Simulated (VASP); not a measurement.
# TaTc (Pm-3m) in VASP: single point with PBEsol

Aim: the single point of TaTc with PBEsol.

Program: VASP 6.6.1. These are calculated values, not measurements. Logs are shortened: lines on timing, memory, paths and dates and some standing lists are left out, and cuts for length are marked.

### 1 The cell of the first run

Symmetry: Pm-3m, No. 221, cubic system. Conventional cell: a = 3.172 Å, b = 3.172 Å, c = 3.172 Å, α = 90.00°, β = 90.00°, γ = 90.00°. Within 3.6 Å of Ta (site symmetry m-3m) lie 8 Tc at 2.75 Å and 6 Ta at 3.17 Å. Within 3.6 Å of Tc (site symmetry m-3m) lie 8 Ta at 2.75 Å and 6 Tc at 3.17 Å.

### 2 Single point, PBEsol

The input, INCAR:

```
SYSTEM = TaTc
PREC = Accurate
ENCUT = 500
EDIFF = 1E-6
ISMEAR = 0
SIGMA = 0.05
LREAL = .FALSE.
LASPH = .TRUE.
NELM = 120
ALGO = Normal
ISIF = 2
LWAVE = .FALSE.
LCHARG = .FALSE.
GGA = PS
NBANDS = 19
GGA_COMPAT = .FALSE.
```

The input, KPOINTS:

```
regular mesh
0
G
  10 10 10
  0 0 0
```

The input, POSCAR:

```
TaTc
1.0
    3.1720000000      0.0000000000      0.0000000000
    0.0000000000      3.1720000000      0.0000000000
    0.0000000000      0.0000000000      3.1720000000
Ta Tc
1 1
Direct
    0.0000000000      0.0000000000      0.0000000000
    0.5000000000      0.5000000000      0.5000000000
```

Potentials or basis: VASP PAW PBE potentials, release 64 (Ta_pv, Tc_pv).

The run is started by

```bash
$ cat potpaw_PBE.64/Ta_pv/POTCAR potpaw_PBE.64/Tc_pv/POTCAR > POTCAR
$ mpirun -np 1 vasp_std > vasp.out
```

OUTCAR:

```text
SYSTEM = TaTc
   PREC = Accurate
   ENCUT = 500
   EDIFF = 1E-6
   ISMEAR = 0
   LREAL = .FALSE.
   LASPH = .TRUE.
   NELM = 120
   ISIF = 2
   GGA = PS

 ion  position               nearest neighbor table
   1  0.000  0.000  0.000-   2 2.75   2 2.75   2 2.75   2 2.75   2 2.75   2 2.75   2 2.75   2 2.75

   2  0.500  0.500  0.500-   1 2.75   1 2.75   1 2.75   1 2.75   1 2.75   1 2.75   1 2.75   1 2.75

  LATTYP: Found a simple cubic cell.
 ALAT       =     3.1720000000

  Lattice vectors:

 A1 = (   3.1720000000,   0.0000000000,   0.0000000000)
 A2 = (   0.0000000000,   3.1720000000,   0.0000000000)
 A3 = (   0.0000000000,   0.0000000000,   3.1720000000)

Analysis of symmetry for initial positions (statically):
=====================================================================
 Subroutine PRICEL returns:
 Original cell was already a primitive cell.

 Routine SETGRP: Setting up the symmetry group for a
 simple cubic supercell.

 Subroutine GETGRP returns: Found 48 space group operations
 (whereof 48 operations were pure point group operations)
 out of a pool of 48 trial point group operations.

The static configuration has the point symmetry O_h .

Analysis of symmetry for dynamics (positions and initial velocities):
=====================================================================
 Subroutine PRICEL returns:
 Original cell was already a primitive cell.

 Routine SETGRP: Setting up the symmetry group for a
 simple cubic supercell.

 Subroutine GETGRP returns: Found 48 space group operations
 (whereof 48 operations were pure point group operations)
 out of a pool of 48 trial point group operations.

The dynamic configuration has the point symmetry O_h .

 Subroutine INISYM returns: Found 48 space group operations
 (whereof 48 operations are pure point group operations),
 and found     1 'primitive' translations

----------------------------------------------------------------------------------------

                                     Primitive cell

  volume of cell :      31.9153

  direct lattice vectors                    reciprocal lattice vectors
     3.172000000  0.000000000  0.000000000     0.315258512  0.000000000  0.000000000
     0.000000000  3.172000000  0.000000000     0.000000000  0.315258512  0.000000000
     0.000000000  0.000000000  3.172000000     0.000000000  0.000000000  0.315258512

  length of vectors
     3.172000000  3.172000000  3.172000000     0.315258512  0.315258512  0.315258512

  position of ions in fractional coordinates (direct lattice)
     0.000000000  0.000000000  0.000000000
     0.500000000  0.500000000  0.500000000

  ion indices of the primitive-cell ions
   primitive index   ion index
                 1           1
                 2           2

----------------------------------------------------------------------------------------

 KPOINTS: regular mesh

Automatic generation of k-mesh.
 Grid dimensions read from file:
 generate k-points for:   10   10   10

 Generating k-lattice:

  Cartesian coordinates                     Fractional coordinates (reciprocal lattice)
     0.031525851  0.000000000  0.000000000     0.100000000  0.000000000  0.000000000
     0.000000000  0.031525851  0.000000000     0.000000000  0.100000000  0.000000000
     0.000000000  0.000000000  0.031525851     0.000000000  0.000000000  0.100000000

  Length of vectors
     0.031525851  0.031525851  0.031525851

  Shift w.r.t. Gamma in fractional coordinates (k-lattice)
     0.000000000  0.000000000  0.000000000

 Subroutine IBZKPT returns following result:
 ===========================================

 Found     56 irreducible k-points:

 Following reciprocal coordinates:
            Coordinates               Weight
  0.000000  0.000000  0.000000      1.000000
  0.100000  0.000000  0.000000      6.000000
  0.200000  0.000000  0.000000      6.000000
  0.300000  0.000000  0.000000      6.000000
  0.400000  0.000000  0.000000      6.000000
  0.500000  0.000000  0.000000      3.000000
[... 16 lines left out ...]
  0.200000  0.100000  0.100000     24.000000
  0.300000  0.100000  0.100000     24.000000
 [... further k-points ...]
   k-points           NKPTS =     56   k-points in BZ     NKDIM =     56   number of bands    NBANDS=     19
   number of dos      NEDOS =    301   number of ions     NIONS =      2
   total plane-waves  NPLWV =  13824
   dimension x,y,z NGX =    24 NGY =   24 NGZ =   24
   dimension x,y,z NGXF=    48 NGYF=   48 NGZF=   48
   ions per type =               1   1
   NGX,Y,Z   is equivalent  to a cutoff of  12.58, 12.58, 12.58 a.u.
   NGXF,Y,Z  is equivalent  to a cutoff of  25.16, 25.16, 25.16 a.u.
 SYSTEM =  TaTc
   PREC   = accura    normal or accurate (medium, high low for compatibility)
   ISTART =      0    job   : 0-new  1-cont  2-samecut
   ICHARG =      2    charge: 1-file 2-atom 10-const
   ISPIN  =      1    spin polarized calculation?
   LNONCOLLINEAR =      F non collinear calculations
   LSORBIT =      F    spin-orbit coupling
   LASPH  =      T    aspherical Exc in radial PAW
   ENCUT  =  500.0 eV  36.75 Ry    6.06 a.u.   5.78  5.78  5.78*2*pi/ulx,y,z
   NELM   =    120;   NELMIN=  2; NELMDL= -5     # of ELM steps
   EDIFF  = 0.1E-05   stopping-criterion for ELM
   LREAL  =      F    real-space projection
   EDIFFG = 0.1E-04   stopping-criterion for IOM
   NSW    =      0    number of steps for IOM
   IBRION =     -1    ionic relax: 0-MD 1-quasi-New 2-CG
   NFREE  =      0    steps in history (QN), initial steepest desc. (CG)
   ISIF   =      2    stress and relaxation
   ISYM   =      2    0-nonsym 1-usesym 2-fastsym
   POTIM  = 0.5000    time-step for ionic-motion
   TEBEG  =    0.0;   TEEND  =   0.0 temperature during run
   PSTRESS=    0.0 pullay stress
   NELECT =      24.0000    total number of electrons
   NUPDOWN=      -1.0000    fix difference up-down
   EMIN   =  10.00;   EMAX   =-10.00  energy-range for DOS
   EFERMI =   0.00;   METHOD = LEGACY
   ISMEAR =     0;   SIGMA  =   0.05  broadening in eV -4-tet -1-fermi 0-gaus
   EFERMI_NEDOS =   21; number of points for ismear=-14 and -15
   IALGO  =     38    algorithm
   IMIX   =      4    mixing-type and parameters
     AMIX     =   0.40;   BMIX     =  1.00
     AMIX_MAG =   1.60;   BMIX_MAG =  1.00
  volume/ion in A,a.u.               =      15.96       107.69
  Fermi-wavevector in a.u.,A,eV,Ry     =   1.488717  2.813267 30.154286  2.216277
  Thomas-Fermi vector in A             =   2.601716
   LORBIT       =      0    0 simple, 1 ext, 2 COOP (PROOUT), +10 PAW based schemes
   GGA     = PS    functional components
   LHFCALC =     F    Hartree Fock is set to
   AEXX    =    0.0000 exact exchange contribution
   IVDW    =     0    specifies the selected vdW correction
   LEPSILON=     F    determine dielectric tensor
   LRPA    =     F    only Hartree local field effects (RPA)
 non-spin polarized calculation
 Gauss-broadening in eV      SIGMA  =   0.05
  energy-cutoff  :      500.00
  volume of cell :       31.92
 maximum number of plane-waves:       840
 NGX is ok and might be reduce to    24
   NGX = 11   NGY = 11   NGZ = 11

 number of electron      23.9999997 magnetization

 Free energy of the ion-electron system (eV)
  ---------------------------------------------------
  ext. energy  EPLUGINS =         0.00000000
  ---------------------------------------------------
  free energy    TOTEN  =       -24.76817863 eV

  energy without entropy =      -24.76697895  energy(sigma->0) =      -24.76757879

 E-fermi :   9.1157     XC(G=0): -13.3471

 val. band max:        9.0873752383   @ k =   0.5000   0.4000   0.0000
 cond. band min:       9.1360581884   @ k =   0.4000   0.4000   0.0000
 fundamental gap:      0.0486829501
 Fermi energy:         9.1156954579

 k-point     1 :       0.0000    0.0000    0.0000
  band No.  band energies     occupation
      1     -29.5288      2.00000
      2     -29.5288      2.00000
      3     -29.5288      2.00000
      4     -25.1500      2.00000
      5     -25.1500      2.00000
      6     -25.1500      2.00000
[... 11 lines left out ...]
     18      17.9457      0.00000
     19      17.9457      0.00000

 k-point     2 :       0.1000    0.0000    0.0000
  band No.  band energies     occupation
      1     -29.5416      2.00000
      2     -29.5244      2.00000
      3     -29.5244      2.00000
      4     -25.1862      2.00000
      5     -25.1528      2.00000
      6     -25.1528      2.00000
[... 11 lines left out ...]
     18      17.2692      0.00000
     19      18.9769      0.00000

 k-point     3 :       0.2000    0.0000    0.0000
  band No.  band energies     occupation
      1     -29.5747      2.00000
      2     -29.5126      2.00000
      3     -29.5126      2.00000
      4     -25.2801      2.00000
      5     -25.1602      2.00000
      6     -25.1602      2.00000
[... 11 lines left out ...]
     18      15.8462      0.00000
     19      21.0271      0.00000

 k-point     4 :       0.3000    0.0000    0.0000
  band No.  band energies     occupation
      1     -29.6153      2.00000
      2     -29.4980      2.00000
      3     -29.4980      2.00000
      4     -25.3945      2.00000
      5     -25.1694      2.00000
      6     -25.1694      2.00000
[... 11 lines left out ...]
     18      14.5749      0.00000
     19      22.7493      0.00000

 k-point     5 :       0.4000    0.0000    0.0000
  band No.  band energies     occupation
      1     -29.6478      2.00000
      2     -29.4862      2.00000
      3     -29.4862      2.00000
      4     -25.4856      2.00000
      5     -25.1770      2.00000
      6     -25.1770      2.00000
[... 11 lines left out ...]
     18      14.1014      0.00000
     19      22.7476      0.00000
[... 334 lines left out ...]
      2     -29.7152      2.00000
      3     -29.4641      2.00000
      4     -25.3732      2.00000
      5     -25.3732      2.00000
      6     -25.1470      2.00000
[... 11 lines left out ...]
     18      14.7681      0.00000
     19      19.1895      0.00000

 k-point    22 :       0.1000    0.1000    0.1000
  band No.  band energies     occupation
      1     -29.5415      2.00000
      2     -29.5415      2.00000
      3     -29.5206      2.00000
      4     -25.2127      2.00000
      5     -25.1760      2.00000
      6     -25.1760      2.00000
[... 11 lines left out ...]
     18      18.8459      0.00000
     19      18.8459      0.00000

 k-point    23 :       0.2000    0.1000    0.1000
  band No.  band energies     occupation
      1     -29.5768      2.00000
      2     -29.5290      2.00000
      3     -29.5176      2.00000
      4     -25.2832      2.00000
      5     -25.1876      2.00000
      6     -25.1844      2.00000
[... 11 lines left out ...]
     18      17.3860      0.00000
     19      20.1707      0.00000

 k-point    24 :       0.3000    0.1000    0.1000
  band No.  band energies     occupation
      1     -29.6206      2.00000
      2     -29.5134      2.00000
      3     -29.5134      2.00000
      4     -25.3827      2.00000
      5     -25.1950      2.00000
      6     -25.1880      2.00000
[... 11 lines left out ...]
     18      15.8302      0.00000
     19      21.6668      0.00000

 [... further k-points ...]
[... 5 lines left out ...]
  --------------------------------------------------------------------------------------
  -------------------------------------------------------------------------------------
  Total       -0.9956914     -0.9956914     -0.9956914      0.0000000      0.0000000      0.0000000
  in kB      -49.9845542    -49.9845542    -49.9845542      0.0000000      0.0000000      0.0000000
  external PRESSURE =     -49.9845542 kB  Pullay stress =       0.0000000 kB

 VOLUME and BASIS-vectors are now :
 -----------------------------------------------------------------------------
  energy-cutoff  :      500.00
  volume of cell :       31.92
      direct lattice vectors                 reciprocal lattice vectors
     3.172000000  0.000000000  0.000000000     0.315258512  0.000000000  0.000000000
     0.000000000  3.172000000  0.000000000     0.000000000  0.315258512  0.000000000
     0.000000000  0.000000000  3.172000000     0.000000000  0.000000000  0.315258512

 POSITION                                       TOTAL-FORCE (eV/Angst)
 -----------------------------------------------------------------------------------
      0.00000      0.00000      0.00000         0.000000      0.000000      0.000000
      1.58600      1.58600      1.58600         0.000000      0.000000      0.000000
 -----------------------------------------------------------------------------------
    total drift:                                0.000000      0.000000     -0.000000

  FREE ENERGIE OF THE ION-ELECTRON SYSTEM (eV)
  ---------------------------------------------------
  free  energy   TOTEN  =       -24.7681786254 eV

  energy  without entropy=      -24.7669789516  energy(sigma->0) =      -24.76757879
```

It took 18 s on 1 thread of Intel Xeon (Emerald Rapids), shared host; peak memory 0.16 GiB.

Results:

| Quantity | Value |
| --- | --- |
| Free energy | -24.7682 eV |
| Pressure | -5.0 GPa |
| Band gap on the k mesh | zero (bands 12 and 13 overlap by 1.80 eV) |

Caveat: the cell stands under tension; the PAW data sets were made with another functional, which shifts forces and pressure a little; spin-orbit coupling is left out, which moves the levels of the heavy elements.

The gap in the log of VASP goes by the Fermi energy; the results here count the filled bands.